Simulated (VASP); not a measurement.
# LiRh (P-6m2) in VASP: single point with PBEsol

Aim: the single point of LiRh with PBEsol.

Program: VASP 6.6.1. These are calculated values, not measurements. Logs are shortened: lines on timing, memory, paths and dates and some standing lists are left out, and cuts for length are marked.

## 1. The cell of the first run

Symmetry: P-6m2, No. 187, hexagonal system. Conventional cell: a = 2.625 Å, b = 2.625 Å, c = 4.324 Å, α = 90.00°, β = 90.00°, γ = 120.00°. Within 3.5 Å of Li (site symmetry -6m2) lie 6 Li at 2.63 Å and 6 Rh at 2.64 Å. Within 3.5 Å of Rh (site symmetry -6m2) lie 6 Rh at 2.63 Å and 6 Li at 2.64 Å.

## 2. Single point, PBEsol

INCAR reads:

```
SYSTEM = LiRh
PREC = Accurate ; ENCUT = 520
EDIFF = 1E-7 ; ISMEAR = 0
SIGMA = 0.1 ; LREAL = .False.
LASPH = .True. ; NELM = 60
ALGO = Fast ; ISIF = 2
LWAVE = .False. ; LCHARG = .False.
GGA = PS ; NBANDS = 16
```

KPOINTS reads:

```
Automatic mesh
0
Gamma
  15 15 8
  0 0 0
```

POSCAR reads:

```
LiRh
1.0
    2.6252653101      0.0000000000      0.0000000000
   -1.3126326551      2.2735464502      0.0000000000
    0.0000000000      0.0000000000      4.3241797342
Li Rh
1 1
Direct
    0.0000000000      0.0000000000      0.5000000000
    0.6666666667      0.3333333333      0.0000000000
```

Potentials or basis: VASP PAW PBE potentials, release 64 (Li_sv, Rh_pv).

On the command line:

```
$ cat potpaw_PBE.64/Li_sv/POTCAR potpaw_PBE.64/Rh_pv/POTCAR > POTCAR
$ mpirun -np 1 vasp_std > vasp.out
```

OUTCAR:

```text
SYSTEM = LiRh
   PREC = Accurate
   ENCUT = 520
   EDIFF = 1E-7
   ISMEAR = 0
   LREAL = .False.
   LASPH = .True.
   NELM = 60
   ISIF = 2
   GGA = PS

 ion  position               nearest neighbor table
   1  0.000  0.000  0.500-   2 2.64   2 2.64   2 2.64   2 2.64   2 2.64   2 2.64
   2  0.667  0.333  0.000-   1 2.64   1 2.64   1 2.64   1 2.64   1 2.64   1 2.64

  LATTYP: Found a hexagonal cell.
 ALAT       =     2.6252653101
 C/A-ratio  =     1.6471400881

  Lattice vectors:

 A1 = (   2.6252653101,   0.0000000000,   0.0000000000)
 A2 = (  -1.3126326551,   2.2735464502,   0.0000000000)
 A3 = (   0.0000000000,   0.0000000000,   4.3241797342)

Analysis of symmetry for initial positions (statically):
=====================================================================
 Subroutine PRICEL returns:
 Original cell was already a primitive cell.

 Routine SETGRP: Setting up the symmetry group for a
 hexagonal supercell.

 Subroutine GETGRP returns: Found 12 space group operations
 (whereof 12 operations were pure point group operations)
 out of a pool of 24 trial point group operations.

The static configuration has the point symmetry D_3h.

Analysis of symmetry for dynamics (positions and initial velocities):
=====================================================================
 Subroutine PRICEL returns:
 Original cell was already a primitive cell.

 Routine SETGRP: Setting up the symmetry group for a
 hexagonal supercell.

 Subroutine GETGRP returns: Found 12 space group operations
 (whereof 12 operations were pure point group operations)
 out of a pool of 24 trial point group operations.

The dynamic configuration has the point symmetry D_3h.

 Subroutine INISYM returns: Found 12 space group operations
 (whereof 12 operations are pure point group operations),
 and found     1 'primitive' translations

----------------------------------------------------------------------------------------

                                     Primitive cell

  volume of cell :      25.8096

  direct lattice vectors                    reciprocal lattice vectors
     2.625265310  0.000000000  0.000000000     0.380913882  0.219920732  0.000000000
    -1.312632655  2.273546450  0.000000000     0.000000000  0.439841464  0.000000000
     0.000000000  0.000000000  4.324179734     0.000000000  0.000000000  0.231257732

  length of vectors
     2.625265310  2.625265310  4.324179734     0.439841464  0.439841464  0.231257732

  position of ions in fractional coordinates (direct lattice)
     0.000000000  0.000000000  0.500000000
     0.666666667  0.333333333  0.000000000

  ion indices of the primitive-cell ions
   primitive index   ion index
                 1           1
                 2           2

----------------------------------------------------------------------------------------

 KPOINTS: Automatic mesh

Automatic generation of k-mesh.
 Grid dimensions read from file:
 generate k-points for:   15   15    8

 Generating k-lattice:

  Cartesian coordinates                     Fractional coordinates (reciprocal lattice)
     0.025394259  0.014661382  0.000000000     0.066666667  0.000000000  0.000000000
     0.000000000  0.029322764  0.000000000     0.000000000  0.066666667  0.000000000
     0.000000000  0.000000000  0.028907217     0.000000000  0.000000000  0.125000000

  Length of vectors
     0.029322764  0.029322764  0.028907217

  Shift w.r.t. Gamma in fractional coordinates (k-lattice)
     0.000000000  0.000000000  0.000000000

 Subroutine IBZKPT returns following result:
 ===========================================

 Found    135 irreducible k-points:

 Following reciprocal coordinates:
            Coordinates               Weight
  0.000000  0.000000  0.000000      1.000000
  0.066667 -0.000000  0.000000      6.000000
  0.133333 -0.000000  0.000000      6.000000
  0.200000 -0.000000  0.000000      6.000000
  0.266667 -0.000000  0.000000      6.000000
  0.333333  0.000000  0.000000      6.000000
[... 16 lines left out ...]
  0.333333  0.200000  0.000000     12.000000
  0.400000  0.200000  0.000000      6.000000
 [... further k-points ...]
   k-points           NKPTS =    135   k-points in BZ     NKDIM =    135   number of bands    NBANDS=     16
   number of dos      NEDOS =    301   number of ions     NIONS =      2
   total plane-waves  NPLWV =  12800
   dimension x,y,z NGX =    20 NGY =   20 NGZ =   32
   dimension x,y,z NGXF=    40 NGYF=   40 NGZF=   64
   ions per type =               1   1
   NGX,Y,Z   is equivalent  to a cutoff of  12.67, 12.67, 12.30 a.u.
   NGXF,Y,Z  is equivalent  to a cutoff of  25.33, 25.33, 24.61 a.u.
 SYSTEM =  LiRh
   PREC   = accura    normal or accurate (medium, high low for compatibility)
   ISTART =      0    job   : 0-new  1-cont  2-samecut
   ICHARG =      2    charge: 1-file 2-atom 10-const
   ISPIN  =      1    spin polarized calculation?
   LNONCOLLINEAR =      F non collinear calculations
   LSORBIT =      F    spin-orbit coupling
   LASPH  =      T    aspherical Exc in radial PAW
   ENCUT  =  520.0 eV  38.22 Ry    6.18 a.u.   4.88  4.88  8.04*2*pi/ulx,y,z
   NELM   =     60;   NELMIN=  2; NELMDL= -5     # of ELM steps
   EDIFF  = 0.1E-06   stopping-criterion for ELM
   LREAL  =      F    real-space projection
   EDIFFG = 0.1E-05   stopping-criterion for IOM
   NSW    =      0    number of steps for IOM
   IBRION =     -1    ionic relax: 0-MD 1-quasi-New 2-CG
   NFREE  =      0    steps in history (QN), initial steepest desc. (CG)
   ISIF   =      2    stress and relaxation
   ISYM   =      2    0-nonsym 1-usesym 2-fastsym
   POTIM  = 0.5000    time-step for ionic-motion
   TEBEG  =    0.0;   TEEND  =   0.0 temperature during run
   PSTRESS=    0.0 pullay stress
   NELECT =      18.0000    total number of electrons
   NUPDOWN=      -1.0000    fix difference up-down
   EMIN   =  10.00;   EMAX   =-10.00  energy-range for DOS
   EFERMI =   0.00;   METHOD = LEGACY
   ISMEAR =     0;   SIGMA  =   0.10  broadening in eV -4-tet -1-fermi 0-gaus
   EFERMI_NEDOS =   21; number of points for ismear=-14 and -15
   IALGO  =     68    algorithm
   IMIX   =      4    mixing-type and parameters
     AMIX     =   0.40;   BMIX     =  1.00
     AMIX_MAG =   1.60;   BMIX_MAG =  1.00
  volume/ion in A,a.u.               =      12.90        87.09
  Fermi-wavevector in a.u.,A,eV,Ry     =   1.451795  2.743495 28.677133  2.107710
  Thomas-Fermi vector in A             =   2.569251
   LORBIT       =      0    0 simple, 1 ext, 2 COOP (PROOUT), +10 PAW based schemes
   GGA     = PS    functional components
   LHFCALC =     F    Hartree Fock is set to
   AEXX    =    0.0000 exact exchange contribution
   IVDW    =     0    specifies the selected vdW correction
   LEPSILON=     F    determine dielectric tensor
   LRPA    =     F    only Hartree local field effects (RPA)
 non-spin polarized calculation
 RMM-DIIS sequential band-by-band and
 Gauss-broadening in eV      SIGMA  =   0.10
  energy-cutoff  :      520.00
  volume of cell :       25.81
 maximum number of plane-waves:       710
 NGX is ok and might be reduce to    20
   NGX =  9   NGY =  9   NGZ = 17

 number of electron      18.0000008 magnetization

 Free energy of the ion-electron system (eV)
  ---------------------------------------------------
  ext. energy  EPLUGINS =         0.00000000
  ---------------------------------------------------
  free energy    TOTEN  =       -10.38947242 eV

  energy without entropy =      -10.38451069  energy(sigma->0) =      -10.38699155

 E-fermi :   6.7685     XC(G=0): -11.5152

 val. band max:        6.7609748565   @ k =   0.2000  -0.0000   0.3750
 cond. band min:       6.7712540282   @ k =   0.1333   0.0667   0.5000
 fundamental gap:      0.0102791717
 Fermi energy:         6.7685474653

 k-point     1 :       0.0000    0.0000    0.0000
  band No.  band energies     occupation
      1     -38.9392      2.00000
      2     -38.9162      2.00000
      3     -38.9162      2.00000
      4     -37.7850      2.00000
      5       0.6666      2.00000
      6       3.0419      2.00000
[... 8 lines left out ...]
     15      25.4696      0.00000
     16      27.8102      0.00000

 k-point     2 :       0.0667   -0.0000    0.0000
  band No.  band energies     occupation
      1     -38.9483      2.00000
      2     -38.9347      2.00000
      3     -38.9237      2.00000
      4     -37.7817      2.00000
      5       0.8349      2.00000
      6       3.1071      2.00000
[... 8 lines left out ...]
     15      25.0477      0.00000
     16      27.9450      0.00000

 k-point     3 :       0.1333   -0.0000    0.0000
  band No.  band energies     occupation
      1     -39.0384      2.00000
      2     -38.9448      2.00000
      3     -38.9221      2.00000
      4     -37.7726      2.00000
      5       1.3012      2.00000
      6       3.2860      2.00000
[... 8 lines left out ...]
     15      25.4931      0.00000
     16      27.4484      0.00000

 k-point     4 :       0.2000   -0.0000    0.0000
  band No.  band energies     occupation
      1     -39.1696      2.00000
      2     -38.9759      2.00000
      3     -38.9034      2.00000
      4     -37.7594      2.00000
      5       1.9026      2.00000
      6       3.4585      2.00000
[... 8 lines left out ...]
     15      25.5531      0.00000
     16      26.0228      0.00000
[... 324 lines left out ...]
 k-point    22 :       0.2667    0.2000    0.0000
  band No.  band energies     occupation
      1     -39.4929      2.00000
      2     -39.1830      2.00000
      3     -38.8410      2.00000
      4     -37.7162      2.00000
      5       3.1084      2.00000
      6       3.5894      2.00000
[... 8 lines left out ...]
     15      21.4715      0.00000
     16      24.2227      0.00000

 k-point    23 :       0.3333    0.2000    0.0000
  band No.  band energies     occupation
      1     -39.5342      2.00000
      2     -39.2284      2.00000
      3     -38.8306      2.00000
      4     -37.7091      2.00000
      5       2.9363      2.00000
      6       3.5221      2.00000
[... 8 lines left out ...]
     15      20.2730      0.00000
     16      22.6529      0.00000

 k-point    24 :       0.4000    0.2000    0.0000
  band No.  band energies     occupation
      1     -39.5482      2.00000
      2     -39.2451      2.00000
      3     -38.8269      2.00000
      4     -37.7066      2.00000
      5       2.8740      2.00000
      6       3.5060      2.00000
[... 8 lines left out ...]
     15      19.5869      0.00000
     16      22.0090      0.00000

 [... further k-points ...]
[... 5 lines left out ...]
  --------------------------------------------------------------------------------------
  -------------------------------------------------------------------------------------
  Total       -0.0161219     -0.0161219      0.0064751      0.0000000     -0.0000000      0.0000000
  in kB       -1.0007966     -1.0007966      0.4019519      0.0000000     -0.0000000      0.0000000
  external PRESSURE =      -0.5332137 kB  Pullay stress =       0.0000000 kB

 VOLUME and BASIS-vectors are now :
 -----------------------------------------------------------------------------
  energy-cutoff  :      520.00
  volume of cell :       25.81
      direct lattice vectors                 reciprocal lattice vectors
     2.625265310  0.000000000  0.000000000     0.380913882  0.219920732  0.000000000
    -1.312632655  2.273546450  0.000000000     0.000000000  0.439841464  0.000000000
     0.000000000  0.000000000  4.324179734     0.000000000  0.000000000  0.231257732

 POSITION                                       TOTAL-FORCE (eV/Angst)
 -----------------------------------------------------------------------------------
      0.00000      0.00000      2.16209        -0.000000      0.000000      0.000000
      1.31263      0.75785      0.00000         0.000000     -0.000000      0.000000
 -----------------------------------------------------------------------------------
    total drift:                                0.000000     -0.000000      0.000000

  FREE ENERGIE OF THE ION-ELECTRON SYSTEM (eV)
  ---------------------------------------------------
  free  energy   TOTEN  =       -10.3894724176 eV

  energy  without entropy=      -10.3845106907  energy(sigma->0) =      -10.38699155
```

Wall time 46 s (1 thread of Intel Xeon Platinum 8488C (Sapphire Rapids), shared host); peak memory 0.17 GiB.

What came out:

```yaml
Free_energy: -10.3895 eV
Band_gap_on_the_k_mesh: zero (band 9 reaches 8.32 eV, above the bottom of band 10 at 6.54 eV)
```

Levels at points of the mesh, in eV from the Fermi level:
```csv
k point,band 5,band 6,band 7,band 8,band 9,band 10,band 11,band 12,band 13,band 14
"(0.00, 0.00, 0.00)",-6.10,-3.73,-2.19,-2.19,0.30,0.30,0.65,7.66,17.67,18.70
"(0.00, 0.00, 0.50)",-5.86,-2.55,-2.18,-2.18,-2.06,0.27,0.27,12.08,14.93,17.72
```

Caveat: the cutoff is under 1.25 times the usual one of these potentials, so pressure, stress and relaxed cells hold a basis-set (Pulay) error; the PAW data sets were made with another functional, which shifts forces and pressure a little.
